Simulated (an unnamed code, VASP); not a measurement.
## Al10Ge24Pb9O72 (amorphous 63GeO2-24PbO-13Al2O3 (mol %)) in two plane-wave programs

Aim: how closely do two programs agree when they are given the same cell, functional and k mesh? Of the first pair: The structure shown is the start of the unnamed-code relaxation below; VASP solves that cell, so the two are compared at the walk's first step.

Calculated with the unnamed code; plane waves, with VASP 6.6.1 beside it; RPBE.

### 1. The starting structure

The cell holds 115 atoms: 24 Ge, 9 Pb, 10 Al and 72 O. Cell: a = 11.937 Å, b = 11.937 Å, c = 11.937 Å, α = 90.0°, β = 90.0°, γ = 90.0°. As first built, before any earlier steps moved the atoms or strained the cell (in the runner's words): 115 atoms (24 Ge, 9 Sr, 10 Al, 72 O) placed at random at 3.86 g/cm^3, melted at 5000 K for 10 ps at fixed volume with the Morse and Coulomb pair potential with partial charges (Pedone, Malavasi, Menziani, Cormack and Segre, J. Phys. Chem. B 110, 11780 (2006)). Quenched from 5000 K to 300 K at 30 K/ps and fixed volume, held 10 ps at zero pressure, then minimised at fixed cell. Then Sr was replaced by Pb and the cell scaled by 1.008 (the potential has no terms for the new elements, so the cell is a start for a DFT relaxation).

### 2. The unnamed code: relaxation, RPBE

The unnamed code runs on its default PAW (the set named soft_2) files.

The two programs are compared at the cell with which this relaxation starts, whose forces are those of its first step.

File input.yaml:

```yaml
crystal:
  lattice:
    - [11.93747, 0.0, 0.0]
    - [0.0, 11.93747, 0.0]
    - [0.0, 0.0, 11.93747]
  atoms:
    - { symbol: Ge, position: [0.92039, 0.6086, 0.77374] }
    - { symbol: Ge, position: [0.9626, 0.40787, 0.42713] }
    - { symbol: Ge, position: [0.17945, 0.77975, 0.34199] }
    - { symbol: Ge, position: [0.46364, 0.74628, 0.60059] }
    - { symbol: Ge, position: [0.27019, 0.84677, 0.99841] }
    - { symbol: Ge, position: [0.00975, 0.94453, 0.17484] }
    - { symbol: Ge, position: [0.41723, 0.63186, 0.34966] }
    - { symbol: Ge, position: [0.6848, 0.30696, 0.3221] }
    - { symbol: Ge, position: [0.42937, 0.66068, 0.08177] }
    - { symbol: Ge, position: [0.93536, 0.7031, 0.03406] }
    - { symbol: Ge, position: [0.05028, 0.90234, 0.8263] }
    - { symbol: Ge, position: [0.61737, 0.38652, 0.69924] }
    - { symbol: Ge, position: [0.17056, 0.54559, 0.71701] }
    - { symbol: Ge, position: [0.80678, 0.22135, 0.83914] }
    - { symbol: Ge, position: [0.06624, 0.54278, 0.22598] }
    - { symbol: Ge, position: [0.59733, 0.15609, 0.52699] }
    - { symbol: Ge, position: [0.38908, 0.02531, 0.39725] }
    - { symbol: Ge, position: [0.76401, 0.93636, 0.85012] }
    - { symbol: Ge, position: [0.86583, 0.31496, 0.10278] }
    - { symbol: Ge, position: [0.10196, 0.18938, 0.05247] }
    - { symbol: Ge, position: [0.21337, 0.88212, 0.58892] }
    - { symbol: Ge, position: [0.25023, 0.43652, 0.4745] }
    - { symbol: Ge, position: [0.38158, 0.21133, 0.99507] }
    - { symbol: Ge, position: [0.68562, 0.7648, 0.36144] }
    - { symbol: Pb, position: [0.13277, 0.17034, 0.40589] }
    - { symbol: Pb, position: [0.95337, 0.71616, 0.52193] }
    - { symbol: Pb, position: [0.20004, 0.47507, 0.9828] }
    - { symbol: Pb, position: [0.66544, 0.5335, 0.19825] }
    - { symbol: Pb, position: [0.35423, 0.24844, 0.67083] }
    - { symbol: Pb, position: [0.86733, 0.06673, 0.46501] }
[... 79 atom lines left out ...]
    - { symbol: O, position: [0.71443, 0.80805, 0.22283] }
    - { symbol: O, position: [0.62243, 0.46301, 0.99563] }
    - { symbol: O, position: [0.14604, 0.23023, 0.68413] }
    - { symbol: O, position: [0.67976, 0.61611, 0.8481] }
    - { symbol: O, position: [0.4596, 0.1379, 0.09363] }
    - { symbol: O, position: [0.07373, 0.04443, 0.80783] }
kpoints:
  mp_grid: { grid: [1, 1, 1] }
hamiltonian:
  xc: rpbe
scf:
  occupations: { method: gaussian, width: 0.025 }
output:
  forces: true
relax:
  f_tol: 0.05
  max_steps: 150
  cell: {}
```

Launch:

```sh
$ dft run input.yaml --threads 8 --pin off --max-ram 15872MiB --backend cpu --events-out ev --progress --plain --runs-dir out
```

Numbers of over 12 decimals in the logs are rounded to 6 here.

Log:

```text
Engine: dft, aarch64-unknown-linux-gnu
Pseudopotentials: kind: paw
Pseudopotential: Ge, paw, valence charge 14, recommended cutoff 420 eV (normal), Ge.paw
Pseudopotential: Pb, paw, valence charge 14, recommended cutoff 420 eV (normal), Pb.paw
Pseudopotential: Al, paw, valence charge 3, recommended cutoff 420 eV (normal), Al.paw
Pseudopotential: O, paw, valence charge 6, recommended cutoff 420 eV (normal), O.paw
Functional definition: RPBE
  parameter kappa = 0.804
  parameter beta = 0.066725
  exchange = rpbe_x(kappa = kappa, mu = beta*pi^2/3)
  correlation = pbe_c(beta = beta)
Crystal: 115 atoms, lattice volume = 1701.128 Å³
Basis set: ecut = 420 eV, 33131 PW (Γ), exchange–correlation on 160×160×160 points (8 copies of the dense FFT grid, shifted against one another)
Bands: 577, of which v1, the nominal top of the filled ones, is band 462 counted from 1 (461 counted from 0)
Symmetry: 1 space group operations
Space group: P1 (ITA 1), of the structure as read, at distance tolerance 1.2e-4 Å
k-points: 1
Non-local potential: Ge, projectors of the file, l = 0: 2, l = 1: 2, l = 2: 3, l = 3: 1
Non-local potential: Pb, projectors of the file, l = 0: 2, l = 1: 2, l = 2: 2, l = 3: 2
Non-local potential: Al, projectors of the file, l = 0: 2, l = 1: 2, l = 2: 1
Non-local potential: O, projectors of the file, l = 0: 2, l = 1: 2, l = 2: 1
PAW form: soft (Blöchl's): semilocal exchange-correlation on the pseudo side does not see the compensation charge
PAW frozen core: Ge, regenerated for the run's functional, and the local potential with it (the file was generated under x = pbe(κ = 0.804, μ = 0.219515), c = pbe(β = 0.066725))
PAW frozen core: Pb, regenerated for the run's functional, and the local potential with it (the file was generated under x = pbe(κ = 0.804, μ = 0.219515), c = pbe(β = 0.066725))
PAW frozen core: Al, regenerated for the run's functional, and the local potential with it (the file was generated under x = pbe(κ = 0.804, μ = 0.219515), c = pbe(β = 0.066725))
PAW frozen core: O, regenerated for the run's functional, and the local potential with it (the file was generated under x = pbe(κ = 0.804, μ = 0.219515), c = pbe(β = 0.066725))
PAW one-centre angular grid: Ge, 590 points (default); XC on 64 Gauss nodes
PAW one-centre angular grid: Pb, 590 points (default); XC on 64 Gauss nodes
PAW one-centre angular grid: Al, 110 points (default); XC on 64 Gauss nodes
PAW one-centre angular grid: O, 110 points (default); XC on 64 Gauss nodes
Initial density: superposition of atomic densities (neutral atoms: chi_scale 0, normalization atom), corrected by the library's trained network
Initial wavefunctions: pseudopotential atomic-orbital guess
Functional: x = rpbe, c = pbe(β = 0.066725)
SCF iter   1: F=—  HF=-256913.520172 eV  |F-HF|=—  |Δ(HF+E_count)|=         —  Δρ=5.18e-3  dr2=5.42e-1  ethr=1.77e-3  ⟨swp⟩=6.0  Hψ=2341  notcnv=0  defer=26
preconditioner: auto → Resta (q_TF=auto, 2.464 Å⁻¹)  ε∞=3.0  [insulator: Δε(μ)=1.847 eV  Ē_g=19.206 eV  σ=0.025 eV  W_gap=1.00  n_scr=436 (ndim 8)  ℏωp=27.4 eV  f_vac=0.147  D(μ)=0.00/eV (n_scr^D=0)  ε∞_Penn≈3.0]
SCF iter   2: F=—  HF=-256913.433393 eV  |F-HF|=—  |Δ(HF+E_count)|=   8.68e-2  Δρ=2.59e-3  dr2=7.17e-2  ethr=5.87e-5  ⟨swp⟩=2.0  Hψ=898  notcnv=0  defer=107
SCF iter   3: F=—  HF=-256913.434287 eV  |F-HF|=—  |Δ(HF+E_count)|=   8.94e-4  Δρ=1.13e-3  dr2=2.39e-2  ethr=7.76e-6  ⟨swp⟩=2.0  Hψ=705  notcnv=0  defer=107
SCF iter   4: F=—  HF=-256913.437590 eV  |F-HF|=—  |Δ(HF+E_count)|=   3.30e-3  Δρ=5.82e-4  dr2=5.94e-3  ethr=2.59e-6  ⟨swp⟩=2.0  Hψ=767  notcnv=0  defer=107
SCF iter   5: F=—  HF=-256913.437548 eV  |F-HF|=—  |Δ(HF+E_count)|=   4.28e-5  Δρ=2.03e-4  dr2=7.39e-4  ethr=6.43e-7  ⟨swp⟩=2.0  Hψ=759  notcnv=0  defer=107
SCF iter   6: F=—  HF=-256913.438104 eV  |F-HF|=—  |Δ(HF+E_count)|=   5.56e-4  Δρ=1.18e-4  dr2=2.35e-4  ethr=8.00e-8  ⟨swp⟩=2.0  Hψ=817  notcnv=0  defer=107
SCF iter   7: F=—  HF=-256913.438200 eV  |F-HF|=—  |Δ(HF+E_count)|=   9.67e-5  Δρ=3.91e-5  dr2=2.86e-5  ethr=2.55e-8  ⟨swp⟩=2.0  Hψ=749  notcnv=0  defer=107
SCF iter   8: F=—  HF=-256913.438781 eV  |F-HF|=—  |Δ(HF+E_count)|=   5.81e-4  Δρ=2.07e-5  dr2=7.27e-6  ethr=3.09e-9  ⟨swp⟩=2.0  Hψ=1022  notcnv=0  defer=107
SCF iter   9: F=—  HF=-256913.438789 eV  |F-HF|=—  |Δ(HF+E_count)|=   7.89e-6  Δρ=7.49e-6  dr2=8.76e-7  ethr=7.87e-10  ⟨swp⟩=2.0  Hψ=817  notcnv=0  defer=107
SCF iter  10: F=—  HF=-256913.438791 eV  |F-HF|=—  |Δ(HF+E_count)|=   1.59e-6  Δρ=4.10e-6  dr2=2.71e-7  ethr=9.48e-11  ⟨swp⟩=2.0  Hψ=926  notcnv=0  defer=107
SCF iter  11: F=-256913.438791 eV  HF=-256913.438791 eV  |F-HF|=6.51e-8  |Δ(HF+E_count)|=   2.25e-7  Δρ=1.37e-6  dr2=3.10e-8  ethr=1.08e-11  ⟨swp⟩=4.0  Hψ=1691  notcnv=0
SCF 1 converged in 11 iterations: F = -256913.438791 eV  dr2 = 3.10e-8
[...]
- { symbol: Ge, position: [0.433077, 0.676792, 0.069425] }
    - { symbol: Ge, position: [0.941653, 0.704536, 0.032054] }
    - { symbol: Ge, position: [0.059450, 0.904602, 0.807444] }
    - { symbol: Ge, position: [0.623494, 0.370589, 0.697339] }
    - { symbol: Ge, position: [0.165926, 0.520142, 0.728900] }
    - { symbol: Ge, position: [0.822463, 0.220400, 0.839048] }
    - { symbol: Ge, position: [0.062773, 0.557410, 0.234667] }
    - { symbol: Ge, position: [0.587846, 0.143192, 0.524441] }
    - { symbol: Ge, position: [0.385348, 0.019720, 0.391772] }
    - { symbol: Ge, position: [0.786990, 0.937021, 0.844329] }
    - { symbol: Ge, position: [0.851321, 0.310405, 0.101444] }
    - { symbol: Ge, position: [0.082475, 0.190649, 0.052525] }
    - { symbol: Ge, position: [0.231350, 0.857266, 0.592780] }
    - { symbol: Ge, position: [0.240033, 0.447049, 0.472321] }
    - { symbol: Ge, position: [0.358947, 0.242331, 0.989868] }
    - { symbol: Ge, position: [0.672870, 0.756225, 0.353731] }
    - { symbol: Pb, position: [0.115015, 0.178929, 0.358412] }
    - { symbol: Pb, position: [0.955817, 0.705835, 0.547355] }
    - { symbol: Pb, position: [0.213849, 0.485621, 1.008264] }
    - { symbol: Pb, position: [0.634670, 0.522903, 0.198158] }
    - { symbol: Pb, position: [0.355428, 0.284042, 0.691972] }
    - { symbol: Pb, position: [0.905896, 0.142392, 0.576181] }
    - { symbol: Pb, position: [0.436133, 0.983794, 0.755612] }
    - { symbol: Pb, position: [0.359775, 0.348927, 0.252456] }
    - { symbol: Pb, position: [0.736740, 0.00217738, 0.256864] }
    - { symbol: Al, position: [0.516264, 0.484095, 0.909821] }
    - { symbol: Al, position: [0.697332, 0.786731, 0.066259] }
    - { symbol: Al, position: [0.072445, 0.270149, 0.790266] }
    - { symbol: Al, position: [0.666600, 0.630639, 0.711381] }
    - { symbol: Al, position: [0.366525, 0.690587, 0.806152] }
    - { symbol: Al, position: [0.746569, 0.513904, 0.485225] }
    - { symbol: Al, position: [0.381246, 0.052867, 0.171246] }
    - { symbol: Al, position: [0.745764, 0.518543, 0.961747] }
    - { symbol: Al, position: [0.659101, 0.887995, 0.591977] }
    - { symbol: Al, position: [0.148347, 0.083956, 0.649899] }
    - { symbol: O, position: [0.979074, 0.290979, 0.466087] }
    - { symbol: O, position: [0.019206, 0.598923, 0.097081] }
    - { symbol: O, position: [0.889171, 0.514093, 0.522488] }
    - { symbol: O, position: [0.995310, 0.683457, 0.893249] }
    - { symbol: O, position: [0.147256, 0.888144, 0.928949] }
    - { symbol: O, position: [0.106545, 0.503053, 0.459629] }
    - { symbol: O, position: [0.865977, 0.485984, 0.876372] }
    - { symbol: O, position: [0.082971, 0.053164, 0.106551] }
    - { symbol: O, position: [0.664009, 0.042915, 0.591687] }
    - { symbol: O, position: [0.423864, 0.603393, 0.937209] }
    - { symbol: O, position: [0.182487, 0.484370, 0.205789] }
    - { symbol: O, position: [0.505991, 0.405098, 0.779176] }
    - { symbol: O, position: [0.724296, 0.904296, 0.977328] }
    - { symbol: O, position: [0.141115, 0.895073, 0.255967] }
    - { symbol: O, position: [0.492548, 0.661068, 0.731119] }
    - { symbol: O, position: [0.059832, 0.682244, 0.313341] }
    - { symbol: O, position: [0.305941, 0.911225, 0.456655] }
    - { symbol: O, position: [0.348786, 0.503827, 0.381093] }
    - { symbol: O, position: [0.702234, 0.875597, 0.435989] }
    - { symbol: O, position: [0.033635, 0.577688, 0.693683] }
    - { symbol: O, position: [0.740767, 0.392024, 0.410862] }
    - { symbol: O, position: [0.638715, 0.727280, 0.594951] }
    - { symbol: O, position: [0.535632, 0.724044, 0.313496] }
    - { symbol: O, position: [0.472401, 0.988129, 0.273869] }
[...]
- { symbol: O, position: [0.663553, 0.168008, 0.396034] }
    - { symbol: O, position: [0.044826, 0.196534, 0.914515] }
    - { symbol: O, position: [0.724691, 0.806274, 0.215616] }
    - { symbol: O, position: [0.611055, 0.469411, 1.022012] }
    - { symbol: O, position: [0.168354, 0.220867, 0.691081] }
    - { symbol: O, position: [0.652742, 0.563824, 0.845689] }
    - { symbol: O, position: [0.430001, 0.176319, 0.100672] }
    - { symbol: O, position: [0.046610, 0.037824, 0.747853] }
```

Wall time 10 min (8 threads of Arm Neoverse V2, shared host); peak memory 3 GiB.

### 3. VASP: single point, RPBE, start cell, pair 1

The same cell, functional, mesh and smearing now go to VASP, with its own data sets.

Lines of VASP's logs that name or quote its potential files are left out.

File INCAR:

```
SYSTEM = Al10Ge24Pb9O72
PREC = Accurate
ENCUT = 520
EDIFF = 1E-06
NELM = 120
ISMEAR = 0
SIGMA = 0.025
LREAL = Auto
ALGO = Normal
GGA = RP
NBANDS = 544
LORBIT = 11
LWAVE = .FALSE.
LCHARG = .FALSE.
ISIF = 2
LASPH = .TRUE.
GGA_COMPAT = .FALSE.
EFERMI = MIDGAP
NCORE = 4
```

File POSCAR:

```
Al10Ge24Pb9O72
1.0
   11.9374700000      0.0000000000      0.0000000000
    0.0000000000     11.9374700000      0.0000000000
    0.0000000000      0.0000000000     11.9374700000
Ge Pb Al O
24 9 10 72
Direct
    0.9203876533      0.6085962939      0.7737401644
    0.9625992777      0.4078669936      0.4271340577
    0.1794517599      0.7797464622      0.3419903882
    0.4636409557      0.7462804095      0.6005878968
    0.2701912549      0.8467707144      0.9984108861
    0.0097508098      0.9445301224      0.1748360415
    0.4172324622      0.6318591795      0.3496637060
    0.6848017210      0.3069578395      0.3221034273
    0.4293707126      0.6606760059      0.0817677448
    0.9353573245      0.7030970549      0.0340608186
    0.0502786604      0.9023436289      0.8262973645
    0.6173669965      0.3865224373      0.6992436421
    0.1705637794      0.5455929942      0.7170112260
    0.8067789909      0.2213534359      0.8391392816
    0.0662368157      0.5427783274      0.2259775313
    0.5973292498      0.1560883504      0.5269877118
    0.3890774176      0.0253068699      0.3972533544
    0.7640061085      0.9363625626      0.8501215082
    0.8658283539      0.3149578596      0.1027772216
    0.1019562772      0.1893784864      0.0524734303
    0.2133701697      0.8821215886      0.5889187575
    0.2502289011      0.4365162803      0.4744975275
    0.3815800165      0.2113261855      0.9950684693
    0.6856226654      0.7648019220      0.3614417460
    0.1327668258      0.1703376008      0.4058900253
    0.9533678409      0.7161567736      0.5219280132
    0.2000423875      0.4750671625      0.9827961871
    0.6654425100      0.5334966287      0.1982497129
    0.3542291625      0.2484362264      0.6708289110
    0.8673278341      0.0667310578      0.4650064042
[... 79 atom lines left out ...]
    0.7144311148      0.8080522925      0.2228277851
    0.6224266951      0.4630126819      0.9956297272
    0.1460359691      0.2302330393      0.6841315622
    0.6797587764      0.6161104489      0.8481026549
    0.4596032493      0.1379019172      0.0936295547
    0.0737342167      0.0444315253      0.8078261139
```

File KPOINTS:

```
Automatic mesh
0
Gamma
1 1 1
0 0 0
```

Potentials, in the order of the species: Ge_d, Pb_d, Al and O (PBE family, release 64).

Launch:

```sh
$ mpirun -np 16 vasp_gam
```

Log:

```text
[banner, memory and clock lines left out]
running   16 mpi-ranks, on    1 nodes
[...]
|                                                                             |
|               ----> ADVICE to this user running VASP <----                  |
|                                                                             |
|     You enforced a specific xc type in the INCAR file but a different       |
|     [... a line on the potential file left out ...]
|     I HOPE YOU KNOW WHAT YOU ARE DOING!                                     |
|                                                                             |

 LDA part: xc-table for (Slater+PW92), standard interpolation
 POSCAR, INCAR and KPOINTS ok, starting setup
[...]
entering main loop
       N       E                     dE             d eps       ncg     rms          rms(c)
DAV:   1     0.292979616941E+05    0.29298E+05   -0.31352E+05  1336   0.397E+03
DAV:   2     0.675314662514E+04   -0.22545E+05   -0.21281E+05  1088   0.112E+03
DAV:   3     0.470316904018E+03   -0.62828E+04   -0.58743E+04  1112   0.400E+02
DAV:   4    -0.732600059657E+03   -0.12029E+04   -0.11617E+04  1280   0.181E+02
[...]
DAV:  18    -0.690987106505E+03   -0.50804E-05   -0.47657E-05  1544   0.266E-02    0.697E-03
DAV:  19    -0.690987107464E+03   -0.95935E-06   -0.14775E-05  1168   0.145E-02    0.405E-03
DAV:  20    -0.690987107128E+03    0.33583E-06   -0.74449E-06   944   0.933E-03
   1 F= -.69098711E+03 E0= -.69098711E+03  d E =0.000000E+00
```

Parts of OUTCAR (step 3):

```text
  FREE ENERGIE OF THE ION-ELECTRON SYSTEM (eV)
  ---------------------------------------------------
  free  energy   TOTEN  =      -690.9871071285 eV

  energy  without entropy=     -690.9871071285  energy(sigma->0) =     -690.98710713

[... 1 further part left out ...]
```

The run ends at a pressure of 5.64 GPa, with forces up to 2.8 eV/Å.

### 4. Differences

Known differences besides the potentials themselves: the cutoff is 420 eV in the unnamed code and 520 eV in VASP (PREC = Accurate, projectors in real space); the unnamed code makes its cores anew for this functional, VASP keeps those of its PBE data sets. Total energies have different zeros and are not compared.

Forces on 9 of the 115 atoms, those with the largest forces and the largest differences (eV/Å; atoms numbered as in POSCAR):

```
atom         unnamed x, y, z            VASP x, y, z
 Ge1   -1.391, -1.136, 2.140   -1.390, -1.112, 2.133
 Ge4    0.520, 1.046, -0.993    0.441, 0.962, -1.038
 Ge7    -0.239, 2.103, 1.295    -0.276, 2.125, 1.332
 O60  -1.009, -0.543, -0.010  -0.923, -0.474, -0.060
 O63   -0.579, 1.388, -1.956   -0.562, 1.347, -1.886
 O79  -0.427, -1.864, -1.569  -0.452, -1.843, -1.509
 O99   -2.027, 0.865, -1.205   -1.943, 0.835, -1.164
O105   -0.096, -2.124, 1.428   -0.107, -2.055, 1.344
O107    0.196, 1.008, -2.131    0.236, 0.960, -2.073
```

The forces differ by 33 meV/Å r.m.s., which is 4.0 % of the r.m.s. force of 0.831 eV/Å (both taken over all components).

### 5. The unnamed code: relaxation, RPBE

This run makes the geometry at which the two programs are then compared. The cell compared in this pair holds 1760.02 Å³, against 1701.13 Å³ for the pair before.

The structure compared here is the end of the unnamed-code relaxation.

This is the run of step 2 again, met here at its other cell.

[end of part 1 of 2]

[Lines on the potential files, build, host, timing and source positions are cut from VASP's logs without a mark.]

[Logs are printed without paths, hosts, clocks, repeated set-up lines and the standing remarks that a program may print on its own settings, such as how far it seeks lower states.]

[Hosts, paths, dates, database ids (printed as entryN), source tags and the programs' standing remarks are cut or masked in the printed files.]

[VASP runs that did not converge can be left out without a line of their own.]
